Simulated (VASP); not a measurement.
# Li2Pt (P6/mmm) in VASP: single point with BLYP+D3(BJ)

Aim: the single point of Li2Pt with BLYP+D3(BJ).

Everything below comes from runs of VASP 6.6.1. Logs are shortened: lines on timing, memory, paths and dates and some standing lists are left out, and cuts for length are marked.

## Step 1: The cell of the first run

Symmetry: P6/mmm, No. 191, hexagonal system. Conventional cell: a = 3.945 Å, b = 3.945 Å, c = 2.634 Å, α = 90.00°, β = 90.00°, γ = 120.00°. Within 3.0 Å of Li (site symmetry -6m2) lie 5 Li at 2.28 to 2.63 Å and 6 Pt at 2.63 Å. Pt (site symmetry 6/mmm) has 12 Li at 2.63 Å and 2 Pt at 2.63 Å within 3.5 Å.

## Step 2: Single point, BLYP+D3(BJ)

Contents of INCAR:

```
AGGAC    = 1.0          
AGGAX    = 1.0          
ALDAC    = 0.0          
ALDAX    = 1.0          
ALGO     = Normal         # electronic algorithm
EDIFF    = 1E-6           # SCF threshold, eV
ENCUT    = 880            # plane-wave cutoff, eV
GGA      = B5             # functional
GGA_COMPAT= False        
ISIF     = 2              # what is computed and relaxed
ISMEAR   = 0              # smearing method
IVDW     = 12             # dispersion correction
LASPH    = True           # aspherical terms in the spheres
LCHARG   = False          # write CHGCAR
LREAL    = False          # projectors in reciprocal space
LWAVE    = False          # write WAVECAR
NBANDS   = 19             # bands
NELM     = 120            # most SCF steps
PREC     = Accurate       # precision mode
SIGMA    = 0.05           # smearing width, eV
VDW_A1   = 0.4298       
VDW_A2   = 4.2359       
VDW_S6   = 1.0          
VDW_S8   = 2.6996
```

Contents of KPOINTS:

```
k-points
0
Gamma
  8 8 11
```

Contents of POSCAR:

```
Li2Pt
1.0
    3.9447762820      0.0000000000      0.0000000000
   -1.9723881410      3.4162764724      0.0000000000
    0.0000000000      0.0000000000      2.6338343828
Li Pt
2 1
Direct
    0.3333333333      0.6666666667      0.5000000000
    0.6666666667      0.3333333333      0.5000000000
    0.0000000000      0.0000000000      0.0000000000
```

Potentials or basis: VASP PAW PBE potentials, release 64 (Li_sv, Pt_sv_GW).

Command:

```bash
$ cat potpaw_PBE.64/Li_sv/POTCAR potpaw_PBE.64/Pt_sv_GW/POTCAR > POTCAR
$ mpirun -np 1 vasp_std > vasp.out
```

OUTCAR:

```text
EDIFF = 1E-6
   ENCUT = 880
   GGA = B5
   ISIF = 2
   ISMEAR = 0
   IVDW = 12
   LASPH = True
   LREAL = False
   NELM = 120
   PREC = Accurate
 IVDW          = 12

 ion  position               nearest neighbor table
   1  0.333  0.667  0.500-   2 2.28   2 2.28   2 2.28   3 2.63   3 2.63   3 2.63   3 2.63   3 2.63
                             3 2.63
   2  0.667  0.333  0.500-   1 2.28   1 2.28   1 2.28   3 2.63   3 2.63   3 2.63   3 2.63   3 2.63
                             3 2.63
   3  0.000  0.000  0.000-   1 2.63   2 2.63   1 2.63   2 2.63   1 2.63   1 2.63   2 2.63   2 2.63
                             2 2.63   2 2.63   1 2.63   1 2.63

  LATTYP: Found a hexagonal cell.
 ALAT       =     3.9447762820
 C/A-ratio  =     0.6676764903

  Lattice vectors:

 A1 = (   3.9447762820,   0.0000000000,   0.0000000000)
 A2 = (  -1.9723881410,   3.4162764724,   0.0000000000)
 A3 = (   0.0000000000,   0.0000000000,   2.6338343828)

Analysis of symmetry for initial positions (statically):
=====================================================================
 Subroutine PRICEL returns:
 Original cell was already a primitive cell.

 Routine SETGRP: Setting up the symmetry group for a
 hexagonal supercell.

 Subroutine GETGRP returns: Found 24 space group operations
 (whereof 24 operations were pure point group operations)
 out of a pool of 24 trial point group operations.

The static configuration has the point symmetry D_6h.

Analysis of symmetry for dynamics (positions and initial velocities):
=====================================================================
 Subroutine PRICEL returns:
 Original cell was already a primitive cell.

 Routine SETGRP: Setting up the symmetry group for a
 hexagonal supercell.

 Subroutine GETGRP returns: Found 24 space group operations
 (whereof 24 operations were pure point group operations)
 out of a pool of 24 trial point group operations.

The dynamic configuration has the point symmetry D_6h.

 Subroutine INISYM returns: Found 24 space group operations
 (whereof 24 operations are pure point group operations),
 and found     1 'primitive' translations

----------------------------------------------------------------------------------------

                                     Primitive cell

  volume of cell :      35.4947

  direct lattice vectors                    reciprocal lattice vectors
     3.944776282  0.000000000  0.000000000     0.253499800  0.146358178  0.000000000
    -1.972388141  3.416276472  0.000000000     0.000000000  0.292716356  0.000000000
     0.000000000  0.000000000  2.633834383     0.000000000  0.000000000  0.379674594

  length of vectors
     3.944776282  3.944776282  2.633834383     0.292716356  0.292716356  0.379674594

  position of ions in fractional coordinates (direct lattice)
     0.333333333  0.666666667  0.500000000
     0.666666667  0.333333333  0.500000000
     0.000000000  0.000000000  0.000000000

  ion indices of the primitive-cell ions
   primitive index   ion index
                 1           1
                 2           2
                 3           3

----------------------------------------------------------------------------------------

 KPOINTS: k-points

Automatic generation of k-mesh.
 Grid dimensions read from file:
 generate k-points for:    8    8   11

 Generating k-lattice:

  Cartesian coordinates                     Fractional coordinates (reciprocal lattice)
     0.031687475  0.018294772  0.000000000     0.125000000  0.000000000  0.000000000
     0.000000000  0.036589544  0.000000000     0.000000000  0.125000000  0.000000000
     0.000000000  0.000000000  0.034515872     0.000000000  0.000000000  0.090909091

  Length of vectors
     0.036589544  0.036589544  0.034515872

  Shift w.r.t. Gamma in fractional coordinates (k-lattice)
     0.000000000  0.000000000  0.000000000

 Subroutine IBZKPT returns following result:
 ===========================================

 Found     60 irreducible k-points:

 Following reciprocal coordinates:
            Coordinates               Weight
  0.000000  0.000000  0.000000      1.000000
  0.125000 -0.000000  0.000000      6.000000
  0.250000 -0.000000  0.000000      6.000000
  0.375000  0.000000  0.000000      6.000000
  0.500000 -0.000000  0.000000      3.000000
  0.125000  0.125000  0.000000      6.000000
[... 16 lines left out ...]
  0.250000 -0.000000  0.181818     12.000000
  0.375000  0.000000  0.181818     12.000000
 [... further k-points ...]
   k-points           NKPTS =     60   k-points in BZ     NKDIM =     60   number of bands    NBANDS=     19
   number of dos      NEDOS =    301   number of ions     NIONS =      3
   total plane-waves  NPLWV =  44800
   dimension x,y,z NGX =    40 NGY =   40 NGZ =   28
   dimension x,y,z NGXF=    80 NGYF=   80 NGZF=   56
   ions per type =               2   1
   NGX,Y,Z   is equivalent  to a cutoff of  16.86, 16.86, 17.67 a.u.
   NGXF,Y,Z  is equivalent  to a cutoff of  33.71, 33.71, 35.35 a.u.
 SYSTEM =  unknown system
   PREC   = accura    normal or accurate (medium, high low for compatibility)
   ISTART =      0    job   : 0-new  1-cont  2-samecut
   ICHARG =      2    charge: 1-file 2-atom 10-const
   ISPIN  =      1    spin polarized calculation?
   LNONCOLLINEAR =      F non collinear calculations
   LSORBIT =      F    spin-orbit coupling
   LASPH  =      T    aspherical Exc in radial PAW
   ENCUT  =  880.0 eV  64.68 Ry    8.04 a.u.   9.54  9.54  6.37*2*pi/ulx,y,z
   NELM   =    120;   NELMIN=  2; NELMDL= -5     # of ELM steps
   EDIFF  = 0.1E-05   stopping-criterion for ELM
   LREAL  =      F    real-space projection
   EDIFFG = 0.1E-04   stopping-criterion for IOM
   NSW    =      0    number of steps for IOM
   IBRION =     -1    ionic relax: 0-MD 1-quasi-New 2-CG
   NFREE  =      0    steps in history (QN), initial steepest desc. (CG)
   ISIF   =      2    stress and relaxation
   ISYM   =      2    0-nonsym 1-usesym 2-fastsym
   POTIM  = 0.5000    time-step for ionic-motion
   TEBEG  =    0.0;   TEEND  =   0.0 temperature during run
   PSTRESS=    0.0 pullay stress
   NELECT =      24.0000    total number of electrons
   NUPDOWN=      -1.0000    fix difference up-down
   EMIN   =  10.00;   EMAX   =-10.00  energy-range for DOS
   EFERMI =   0.00;   METHOD = LEGACY
   ISMEAR =     0;   SIGMA  =   0.05  broadening in eV -4-tet -1-fermi 0-gaus
   EFERMI_NEDOS =   21; number of points for ismear=-14 and -15
   IALGO  =     38    algorithm
   IMIX   =      4    mixing-type and parameters
     AMIX     =   0.40;   BMIX     =  1.00
     AMIX_MAG =   1.60;   BMIX_MAG =  1.00
  volume/ion in A,a.u.               =      11.83        79.84
  Fermi-wavevector in a.u.,A,eV,Ry     =   1.436891  2.715331 28.091364  2.064657
  Thomas-Fermi vector in A             =   2.556030
   LORBIT       =      0    0 simple, 1 ext, 2 COOP (PROOUT), +10 PAW based schemes
   GGA     = B5    functional components
   LHFCALC =     F    Hartree Fock is set to
   AEXX    =    0.0000 exact exchange contribution
   IVDW    =    12    specifies the selected vdW correction
   LEPSILON=     F    determine dielectric tensor
   LRPA    =     F    only Hartree local field effects (RPA)
 non-spin polarized calculation
 Gauss-broadening in eV      SIGMA  =   0.05
  energy-cutoff  :      880.00
  volume of cell :       35.49
 maximum number of plane-waves:      2137
 NGX is ok and might be reduce to    40
   NGX = 19   NGY = 19   NGZ = 13

 number of electron      24.0000001 magnetization

 Free energy of the ion-electron system (eV)
  ---------------------------------------------------
  ext. energy  EPLUGINS =         0.00000000
  ---------------------------------------------------
  free energy    TOTEN  =       -10.17160217 eV

  energy without entropy =      -10.17005996  energy(sigma->0) =      -10.17083106

 E-fermi :   6.7936     XC(G=0): -10.5144

 val. band max:        6.7556084099   @ k =   0.3750   0.2500   0.0000
 cond. band min:       6.8060643263   @ k =   0.3750   0.1250   0.1818
 fundamental gap:      0.0504559165
 Fermi energy:         6.7935563030

 k-point     1 :       0.0000    0.0000    0.0000
  band No.  band energies     occupation
      1     -90.8072      2.00000
      2     -45.2139      2.00000
      3     -45.2139      2.00000
      4     -45.1426      2.00000
      5     -39.8181      2.00000
      6     -39.6435      2.00000
[... 11 lines left out ...]
     18      17.9659      0.00000
     19      19.1052      0.00000

 k-point     2 :       0.1250   -0.0000    0.0000
  band No.  band energies     occupation
      1     -90.8072      2.00000
      2     -45.2150      2.00000
      3     -45.2141      2.00000
      4     -45.1426      2.00000
      5     -39.8115      2.00000
      6     -39.6493      2.00000
[... 11 lines left out ...]
     18      18.2680      0.00000
     19      19.6094      0.00000

 k-point     3 :       0.2500   -0.0000    0.0000
  band No.  band energies     occupation
      1     -90.8072      2.00000
      2     -45.2176      2.00000
      3     -45.2146      2.00000
      4     -45.1425      2.00000
      5     -39.7935      2.00000
      6     -39.6656      2.00000
[... 11 lines left out ...]
     18      19.1247      0.00000
     19      21.1105      0.00000

 k-point     4 :       0.3750    0.0000    0.0000
  band No.  band energies     occupation
      1     -90.8072      2.00000
      2     -45.2201      2.00000
      3     -45.2150      2.00000
      4     -45.1424      2.00000
      5     -39.7696      2.00000
      6     -39.6876      2.00000
[... 407 lines left out ...]
     18      16.4390      0.00000
     19      20.0721      0.00000

 k-point    23 :       0.2500   -0.0000    0.1818
  band No.  band energies     occupation
      1     -90.8002      2.00000
      2     -45.2739      2.00000
      3     -45.2043      2.00000
      4     -45.2017      2.00000
      5     -39.7838      2.00000
      6     -39.6577      2.00000
[... 11 lines left out ...]
     18      17.4263      0.00000
     19      21.7473      0.00000

 k-point    24 :       0.3750    0.0000    0.1818
  band No.  band energies     occupation
      1     -90.8001      2.00000
      2     -45.2736      2.00000
      3     -45.2065      2.00000
      4     -45.2022      2.00000
      5     -39.7611      2.00000
      6     -39.6794      2.00000
[... 11 lines left out ...]
     18      19.6443      0.00000
     19      23.1270      0.00000

 [... further k-points ...]

------------------------ aborting loop because EDIFF is reached ----------------------------------------

 Edisp (eV)   -3.18865

 E8    (eV) :    -2.3491

  FORCE on cell =-STRESS in cart. coord.  units (eV):
  Direction    XX          YY          ZZ          XY          YZ          ZX
  --------------------------------------------------------------------------------------
  -------------------------------------------------------------------------------------
  Total       0.02863     0.02863     0.16547     0.00000    -0.00000     0.00000
  in kB       1.29234     1.29234     7.46890     0.00000    -0.00000     0.00000
  external pressure =        3.35 kB  Pullay stress =        0.00 kB

 VOLUME and BASIS-vectors are now :
 -----------------------------------------------------------------------------
  energy-cutoff  :      880.00
  volume of cell :       35.49
      direct lattice vectors                 reciprocal lattice vectors
     3.944776282  0.000000000  0.000000000     0.253499800  0.146358178  0.000000000
    -1.972388141  3.416276472  0.000000000     0.000000000  0.292716356  0.000000000
     0.000000000  0.000000000  2.633834383     0.000000000  0.000000000  0.379674594

 POSITION                                       TOTAL-FORCE (eV/Angst)
 -----------------------------------------------------------------------------------
     -0.00000      2.27752      1.31692         0.000000     -0.000000     -0.000000
      1.97239      1.13876      1.31692        -0.000000      0.000000      0.000000
      0.00000      0.00000      0.00000         0.000000      0.000000     -0.000000
 -----------------------------------------------------------------------------------
    total drift:                                0.000000      0.000000      0.000000

  FREE ENERGIE OF THE ION-ELECTRON SYSTEM (eV)
  ---------------------------------------------------
  free  energy   TOTEN  =       -13.3602528832 eV

  energy  without entropy=      -13.3587106741  energy(sigma->0) =      -13.35948178
```

Wall time 44 s (1 thread of Intel Xeon 6975P-C (Granite Rapids), shared host); peak memory 0.27 GiB.

What came out:

```yaml
Free_energy: -13.3603 eV
Pressure: 0.3 GPa
Band_gap_on_the_k_mesh: zero (bands 12 and 13 overlap by 1.58 eV)
Dispersion_energy_per_atom: -1.063 eV
```

Stress tensor (GPa, compression positive):
```
0.13 0.00 0.00
0.00 0.13 0.00
0.00 0.00 0.75
```

Caveat: the dispersion term is far too large for a dense solid, which distorts pressure and volume; the PAW data sets were made with another functional, which shifts forces and pressure a little; spin-orbit coupling is left out, which moves the levels of the heavy elements.

The gap in the log of VASP goes by the Fermi energy; the results here count the filled bands.